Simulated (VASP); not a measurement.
# MnRu (P-6m2) in VASP: a series of runs

The runs below take MnRu through single point, with PBEsol.

All numbers are computed with VASP 6.6.1; they aren't measurements. Logs are shortened: lines on timing, memory, paths and dates and some standing lists are left out, and cuts for length are marked.

## 1. The cell of the first run

The structure is hexagonal, space group P-6m2 (No. 187). Conventional cell: a = 2.677 Å, b = 2.677 Å, c = 4.145 Å, α = 90.00°, β = 90.00°, γ = 120.00°. Mn (site symmetry -6m2) is surrounded by 6 Ru at 2.59 Å and 6 Mn at 2.68 Å. Around Ru (site symmetry -6m2) lie 6 Mn at 2.59 Å and 6 Ru at 2.68 Å.

The cell comes from a database or a generator and needn't be the stable form of this composition.

## 2. Single point, PBEsol (volume scaled by 1.06, no spin polarisation, PAW files)

File INCAR:

```
SYSTEM = MnRu
PREC = Accurate ; ENCUT = 520
EDIFF = 1E-7 ; ISMEAR = -1
SIGMA = 0.05 ; LREAL = .FALSE.
LASPH = .TRUE. ; NELM = 100
ALGO = Normal ; ISIF = 2
LWAVE = .FALSE. ; LCHARG = .TRUE.
GGA = PS ; LELF = .TRUE.
LVHAR = .TRUE. ; NBANDS = 20
```

File KPOINTS:

```
Automatic mesh
0
G
  13 13 7
  0 0 0
```

File POSCAR:

```
MnRu
1.0
    2.6767070995      0.0000000000      0.0000000000
   -1.3383535497      2.3180963466      0.0000000000
    0.0000000000      0.0000000000      4.1452432198
Mn Ru
1 1
Direct
    0.6666666667      0.3333333333      0.5000000000
    0.3333333333      0.6666666667      0.0000000000
```

Potentials or basis: VASP PAW PBE potentials, release 64 (Mn_pv, Ru_pv).

Started as:

```bash
cat potpaw_PBE.64/Mn_pv/POTCAR potpaw_PBE.64/Ru_pv/POTCAR > POTCAR
mpirun -np 1 vasp_std > vasp.out
```

OUTCAR:

```text
SYSTEM = MnRu
   PREC = Accurate
   ENCUT = 520
   EDIFF = 1E-7
   ISMEAR = -1
   LREAL = .FALSE.
   LASPH = .TRUE.
   NELM = 100
   ISIF = 2
   GGA = PS

 ion  position               nearest neighbor table
   1  0.667  0.333  0.500-   2 2.59   2 2.59   2 2.59   2 2.59   2 2.59   2 2.59
   2  0.333  0.667  0.000-   1 2.59   1 2.59   1 2.59   1 2.59   1 2.59   1 2.59

  LATTYP: Found a hexagonal cell.
 ALAT       =     2.6767070995
 C/A-ratio  =     1.5486353440

  Lattice vectors:

 A1 = (   2.6767070995,   0.0000000000,   0.0000000000)
 A2 = (  -1.3383535497,   2.3180963466,   0.0000000000)
 A3 = (   0.0000000000,   0.0000000000,   4.1452432198)

Analysis of symmetry for initial positions (statically):
=====================================================================
 Subroutine PRICEL returns:
 Original cell was already a primitive cell.

 Routine SETGRP: Setting up the symmetry group for a
 hexagonal supercell.

 Subroutine GETGRP returns: Found 12 space group operations
 (whereof 12 operations were pure point group operations)
 out of a pool of 24 trial point group operations.

The static configuration has the point symmetry D_3h.

Analysis of symmetry for dynamics (positions and initial velocities):
=====================================================================
 Subroutine PRICEL returns:
 Original cell was already a primitive cell.

 Routine SETGRP: Setting up the symmetry group for a
 hexagonal supercell.

 Subroutine GETGRP returns: Found 12 space group operations
 (whereof 12 operations were pure point group operations)
 out of a pool of 24 trial point group operations.

The dynamic configuration has the point symmetry D_3h.

 Subroutine INISYM returns: Found 12 space group operations
 (whereof 12 operations are pure point group operations),
 and found     1 'primitive' translations

----------------------------------------------------------------------------------------

                                     Primitive cell

  volume of cell :      25.7207

  direct lattice vectors                    reciprocal lattice vectors
     2.676707100  0.000000000  0.000000000     0.373593360  0.215694227  0.000000000
    -1.338353550  2.318096347  0.000000000     0.000000000  0.431388454  0.000000000
     0.000000000  0.000000000  4.145243220     0.000000000  0.000000000  0.241240368

[... 73 lines left out ...]
 SYSTEM =  MnRu
   PREC   = accura    normal or accurate (medium, high low for compatibility)
   ISTART =      0    job   : 0-new  1-cont  2-samecut
   ICHARG =      2    charge: 1-file 2-atom 10-const
   ISPIN  =      1    spin polarized calculation?
   LNONCOLLINEAR =      F non collinear calculations
   LSORBIT =      F    spin-orbit coupling
   LASPH  =      T    aspherical Exc in radial PAW
   ENCUT  =  520.0 eV  38.22 Ry    6.18 a.u.   4.98  4.98  7.71*2*pi/ulx,y,z
   NELM   =    100;   NELMIN=  2; NELMDL= -5     # of ELM steps
   EDIFF  = 0.1E-06   stopping-criterion for ELM
   LREAL  =      F    real-space projection
   EDIFFG = 0.1E-05   stopping-criterion for IOM
   NSW    =      0    number of steps for IOM
   IBRION =     -1    ionic relax: 0-MD 1-quasi-New 2-CG
   NFREE  =      0    steps in history (QN), initial steepest desc. (CG)
   ISIF   =      2    stress and relaxation
   ISYM   =      2    0-nonsym 1-usesym 2-fastsym
   POTIM  = 0.5000    time-step for ionic-motion
   TEBEG  =    0.0;   TEEND  =   0.0 temperature during run
   PSTRESS=    0.0 pullay stress
   NELECT =      27.0000    total number of electrons
   NUPDOWN=      -1.0000    fix difference up-down
   EMIN   =  10.00;   EMAX   =-10.00  energy-range for DOS
   EFERMI =   0.00;   METHOD = LEGACY
   ISMEAR =    -1;   SIGMA  =   0.05  broadening in eV -4-tet -1-fermi 0-gaus
   EFERMI_NEDOS =   21; number of points for ismear=-14 and -15
   IALGO  =     38    algorithm
   IMIX   =      4    mixing-type and parameters
     AMIX     =   0.40;   BMIX     =  1.00
     AMIX_MAG =   1.60;   BMIX_MAG =  1.00
  volume/ion in A,a.u.               =      12.86        86.79
  Fermi-wavevector in a.u.,A,eV,Ry     =   1.663803  3.144132 37.664209  2.768241
  Thomas-Fermi vector in A             =   2.750457
   LORBIT       =      0    0 simple, 1 ext, 2 COOP (PROOUT), +10 PAW based schemes
   GGA     = PS    functional components
   LHFCALC =     F    Hartree Fock is set to
   AEXX    =    0.0000 exact exchange contribution
   IVDW    =     0    specifies the selected vdW correction
   LEPSILON=     F    determine dielectric tensor
   LRPA    =     F    only Hartree local field effects (RPA)
 non-spin polarized calculation
  energy-cutoff  :      520.00
  volume of cell :       25.72
 maximum number of plane-waves:       712
 NGX is ok and might be reduce to    20
   NGX =  9   NGY =  9   NGZ = 15

 number of electron      26.9999991 magnetization

 Free energy of the ion-electron system (eV)
  ---------------------------------------------------
  ext. energy  EPLUGINS =         0.00000000
  ---------------------------------------------------
  free energy    TOTEN  =       -19.72363178 eV

  energy without entropy =      -19.70589186  energy(sigma->0) =      -19.71476182

 E-fermi :  10.7175     XC(G=0): -13.8860

 val. band max:       10.6934712118   @ k =   0.4615   0.0000   0.4286
 cond. band min:      10.7597535561   @ k =   0.4615   0.0000   0.4286
 fundamental gap:      0.0662823443
 Fermi energy:        10.7175068142

 k-point     1 :       0.0000    0.0000    0.0000
  band No.  band energies     occupation
      1     -37.1430      2.00000
      2     -36.9114      2.00000
      3     -36.9114      2.00000
      4     -32.0297      2.00000
      5     -31.6479      2.00000
      6     -31.6479      2.00000
[... 541 lines left out ...]
     19      21.1577      0.00000
     20      21.4849      0.00000

 [... further k-points ...]
[... 5 lines left out ...]
  --------------------------------------------------------------------------------------
  -------------------------------------------------------------------------------------
  Total       -3.2200347     -3.2200347     -3.1311519     -0.0000000     -0.0000000      0.0000000
  in kB     -200.5805324   -200.5805324   -195.0438972     -0.0000000     -0.0000000      0.0000000
  external PRESSURE =    -198.7349873 kB  Pullay stress =       0.0000000 kB

 VOLUME and BASIS-vectors are now :
 -----------------------------------------------------------------------------
  energy-cutoff  :      520.00
  volume of cell :       25.72
      direct lattice vectors                 reciprocal lattice vectors
     2.676707100  0.000000000  0.000000000     0.373593360  0.215694227  0.000000000
    -1.338353550  2.318096347  0.000000000     0.000000000  0.431388454  0.000000000
     0.000000000  0.000000000  4.145243220     0.000000000  0.000000000  0.241240368

 POSITION                                       TOTAL-FORCE (eV/Angst)
 -----------------------------------------------------------------------------------
      1.33835      0.77270      2.07262         0.000000     -0.000000      0.000000
     -0.00000      1.54540      0.00000         0.000000      0.000000      0.000000
 -----------------------------------------------------------------------------------
    total drift:                                0.000001     -0.000001      0.000000

  FREE ENERGIE OF THE ION-ELECTRON SYSTEM (eV)
  ---------------------------------------------------
  free  energy   TOTEN  =       -19.7236317754 eV

  energy  without entropy=      -19.7058918623  energy(sigma->0) =      -19.71476182
```

OSZICAR:

```text
N       E                     dE             d eps       ncg     rms          rms(c)
DAV:   1     0.274170922121E+03    0.27417E+03   -0.16307E+04  3360   0.167E+03
DAV:   2    -0.144267676140E+02   -0.28860E+03   -0.27940E+03  3404   0.467E+02
DAV:   3    -0.228838688805E+02   -0.84571E+01   -0.83545E+01  3736   0.920E+01
DAV:   4    -0.229700907456E+02   -0.86222E-01   -0.86152E-01  4028   0.906E+00
DAV:   5    -0.229717531861E+02   -0.16624E-02   -0.16612E-02  3712   0.127E+00    0.206E+01
DAV:   6    -0.342634964104E+02   -0.11292E+02   -0.12628E+02  3592   0.813E+01    0.422E+01
DAV:   7    -0.199289301332E+02    0.14335E+02   -0.90817E+01  3668   0.628E+01    0.565E+00
DAV:   8    -0.197410861168E+02    0.18784E+00   -0.15629E+00  3788   0.814E+00    0.210E+00
DAV:   9    -0.197350754156E+02    0.60107E-02   -0.37138E-02  3788   0.151E+00    0.169E+00
DAV:  10    -0.197241271316E+02    0.10948E-01   -0.14357E-02  3808   0.102E+00    0.654E-01
DAV:  11    -0.197236531671E+02    0.47396E-03   -0.11502E-03  3712   0.273E-01    0.188E-01
DAV:  12    -0.197236481051E+02    0.50620E-05   -0.26690E-04  3936   0.976E-02    0.873E-02
DAV:  13    -0.197236344851E+02    0.13620E-04   -0.12078E-04  3788   0.787E-02    0.215E-02
DAV:  14    -0.197236318777E+02    0.26074E-05   -0.41062E-06  3756   0.175E-02    0.598E-03
DAV:  15    -0.197236315297E+02    0.34800E-06   -0.11248E-06  2920   0.601E-03    0.195E-03
DAV:  16    -0.197236317710E+02   -0.24129E-06   -0.47031E-08  1960   0.207E-03    0.504E-04
DAV:  17    -0.197236317754E+02   -0.44211E-08   -0.35094E-09  1948   0.548E-04
   1 F= -.19723632E+02 E0= -.19714762E+02  d E =-.177399E-01
```

stdout:

```text
POSCAR found type information on POSCAR MnRu
 POSCAR found :  2 types and       2 ions
 scaLAPACK will be used
 -----------------------------------------------------------------------------
|                                                                             |
|                                                                             |
|     You enforced a specific xc type in the INCAR file but a different       |
|     I HOPE YOU KNOW WHAT YOU ARE DOING!                                     |
|                                                                             |
 -----------------------------------------------------------------------------

 LDA part: xc-table for (Slater+PW92), standard interpolation
 POSCAR, INCAR and KPOINTS ok, starting setup
 FFT: planning ... GRIDC
 FFT: planning ... GRID_SOFT
 FFT: planning ... GRID
 WAVECAR not read
 entering main loop
```

Wall time 28 s (1 thread of Intel Xeon Platinum 8488C (Sapphire Rapids), shared host); peak memory 0.17 GiB.

What came out:

* Free energy: -19.7236 eV
* Pressure: -19.9 GPa
* Band gap on the k mesh: none (metal or under the smearing width)

Stress tensor (GPa, compression positive):
```
-20.06   0.00   0.00
  0.00 -20.06   0.00
  0.00   0.00 -19.50
```

Caveat: so large a pressure means that the cell lies far from this level's equilibrium, or that cutoff or potentials fall short; the potentials were made for another functional, which shifts forces and pressure. Spin polarisation is off, so any magnetic state and its effect on volume and gap are missing.

## 3. Single point, PBEsol (volume scaled by 1.12, no spin polarisation, PAW files)

File INCAR:

```
  ALGO = Normal
  EDIFF = 1E-6
  ENCUT = 520
  GGA = PS
  ISIF = 2
  ISMEAR = -1
  LASPH = True
  LCHARG = False
  LREAL = False
  LWAVE = False
  NBANDS = 20
  NELM = 80
  PREC = Accurate
  SIGMA = 0.05
```

File KPOINTS:

```
k-points
0
Gamma
  13 13 7
```

File POSCAR:

```
MnRu
1.0
    2.7262869828      0.0000000000      0.0000000000
   -1.3631434914      2.3610337851      0.0000000000
    0.0000000000      0.0000000000      4.2220243795
Mn Ru
1 1
Direct
    0.6666666667      0.3333333333      0.5000000000
    0.3333333333      0.6666666667      0.0000000000
```

Potentials or basis: VASP PAW PBE potentials, release 64 (Mn_pv, Ru_pv).

Started as:

```bash
cat potpaw_PBE.64/Mn_pv/POTCAR potpaw_PBE.64/Ru_pv/POTCAR > POTCAR
mpirun -np 1 vasp_std > vasp.out
```

OUTCAR:

```text
EDIFF = 1E-6
   ENCUT = 520
   GGA = PS
   ISIF = 2
   ISMEAR = -1
   LASPH = True
   LREAL = False
   NELM = 80
   PREC = Accurate

 ion  position               nearest neighbor table
   1  0.667  0.333  0.500-   2 2.63   2 2.63   2 2.63   2 2.63   2 2.63   2 2.63
   2  0.333  0.667  0.000-   1 2.63   1 2.63   1 2.63   1 2.63   1 2.63   1 2.63

  LATTYP: Found a hexagonal cell.
 ALAT       =     2.7262869828
 C/A-ratio  =     1.5486353440

  Lattice vectors:

 A1 = (   2.7262869828,   0.0000000000,   0.0000000000)
 A2 = (  -1.3631434914,   2.3610337851,   0.0000000000)
 A3 = (   0.0000000000,   0.0000000000,   4.2220243795)

Analysis of symmetry for initial positions (statically):
=====================================================================
 Subroutine PRICEL returns:
 Original cell was already a primitive cell.

 Routine SETGRP: Setting up the symmetry group for a
 hexagonal supercell.

 Subroutine GETGRP returns: Found 12 space group operations
 (whereof 12 operations were pure point group operations)
 out of a pool of 24 trial point group operations.

The static configuration has the point symmetry D_3h.

Analysis of symmetry for dynamics (positions and initial velocities):
=====================================================================
 Subroutine PRICEL returns:
 Original cell was already a primitive cell.

 Routine SETGRP: Setting up the symmetry group for a
 hexagonal supercell.

 Subroutine GETGRP returns: Found 12 space group operations
 (whereof 12 operations were pure point group operations)
 out of a pool of 24 trial point group operations.

The dynamic configuration has the point symmetry D_3h.

 Subroutine INISYM returns: Found 12 space group operations
 (whereof 12 operations are pure point group operations),
 and found     1 'primitive' translations

[... 109 lines left out ...]
   ISMEAR =    -1;   SIGMA  =   0.05  broadening in eV -4-tet -1-fermi 0-gaus
   EFERMI_NEDOS =   21; number of points for ismear=-14 and -15
   IALGO  =     38    algorithm
   IMIX   =      4    mixing-type and parameters
     AMIX     =   0.40;   BMIX     =  1.00
     AMIX_MAG =   1.60;   BMIX_MAG =  1.00
  volume/ion in A,a.u.               =      13.59        91.70
  Fermi-wavevector in a.u.,A,eV,Ry     =   1.633546  3.086953 36.306753  2.668471
  Thomas-Fermi vector in A             =   2.725333
   LORBIT       =      0    0 simple, 1 ext, 2 COOP (PROOUT), +10 PAW based schemes
   GGA     = PS    functional components
   LHFCALC =     F    Hartree Fock is set to
   AEXX    =    0.0000 exact exchange contribution
   IVDW    =     0    specifies the selected vdW correction
   LEPSILON=     F    determine dielectric tensor
   LRPA    =     F    only Hartree local field effects (RPA)
 non-spin polarized calculation
  energy-cutoff  :      520.00
  volume of cell :       27.18
 maximum number of plane-waves:       747
   NGX = 11   NGY = 11   NGZ = 15

 number of electron      26.9999994 magnetization

 Free energy of the ion-electron system (eV)
  ---------------------------------------------------
  ext. energy  EPLUGINS =         0.00000000
  ---------------------------------------------------
  free energy    TOTEN  =       -19.49171989 eV

  energy without entropy =      -19.47201158  energy(sigma->0) =      -19.48186573

 E-fermi :   9.8866     XC(G=0): -13.5562

 val. band max:        9.8634588801   @ k =   0.4615   0.0000   0.4286
 cond. band min:       9.9292743917   @ k =   0.4615   0.0000   0.4286
 fundamental gap:      0.0658155116
 Fermi energy:         9.8865920408

 k-point     1 :       0.0000    0.0000    0.0000
  band No.  band energies     occupation
      1     -37.9462      2.00000
      2     -37.7578      2.00000
      3     -37.7578      2.00000
      4     -32.7819      2.00000
      5     -32.4661      2.00000
      6     -32.4661      2.00000
[... 541 lines left out ...]
     19      20.0402      0.00000
     20      20.4105      0.00000

 [... further k-points ...]

------------------------ aborting loop because EDIFF is reached ----------------------------------------

  FORCE on cell =-STRESS in cart. coord.  units (eV):
  Direction    XX          YY          ZZ          XY          YZ          ZX
  --------------------------------------------------------------------------------------
  -------------------------------------------------------------------------------------
  Total       -5.2155453     -5.2155453     -5.2173826      0.0000000     -0.0000000      0.0000000
  in kB     -307.4792359   -307.4792359   -307.5875518      0.0000000     -0.0000000      0.0000000
  external PRESSURE =    -307.5153412 kB  Pullay stress =       0.0000000 kB

 VOLUME and BASIS-vectors are now :
 -----------------------------------------------------------------------------
  energy-cutoff  :      520.00
  volume of cell :       27.18
      direct lattice vectors                 reciprocal lattice vectors
     2.726286983  0.000000000  0.000000000     0.366799242  0.211771641  0.000000000
    -1.363143491  2.361033785  0.000000000     0.000000000  0.423543283  0.000000000
     0.000000000  0.000000000  4.222024379     0.000000000  0.000000000  0.236853204

 POSITION                                       TOTAL-FORCE (eV/Angst)
 -----------------------------------------------------------------------------------
      1.36314      0.78701      2.11101        -0.000000      0.000000      0.000000
     -0.00000      1.57402      0.00000         0.000000      0.000000      0.000000
 -----------------------------------------------------------------------------------
    total drift:                               -0.000001      0.000001      0.000000

  FREE ENERGIE OF THE ION-ELECTRON SYSTEM (eV)
  ---------------------------------------------------
  free  energy   TOTEN  =       -19.4917198857 eV

  energy  without entropy=      -19.4720115806  energy(sigma->0) =      -19.48186573
```

Wall time 29 s (1 thread of Intel Xeon Platinum 8488C (Sapphire Rapids), shared host); peak memory 0.17 GiB.

Results:

```
Free energy            : -19.4917 eV
Pressure               : -30.8 GPa
Band gap on the k mesh : none (metal or under the smearing width)
```

Levels at points of the mesh, in eV from the Fermi level:
```
           k point  band 10  band 11  band 12  band 13  band 14  band 15  band 16  band 17
(0.00, 0.00, 0.00)    -1.99    -1.00    -0.66    -0.66    -0.60    -0.60     1.23     1.23
```

Caveat: the cell as given lies far from equilibrium; so large a pressure means that the cell lies far from this level's equilibrium, or that cutoff or potentials fall short; the potentials were made for another functional, which shifts forces and pressure.
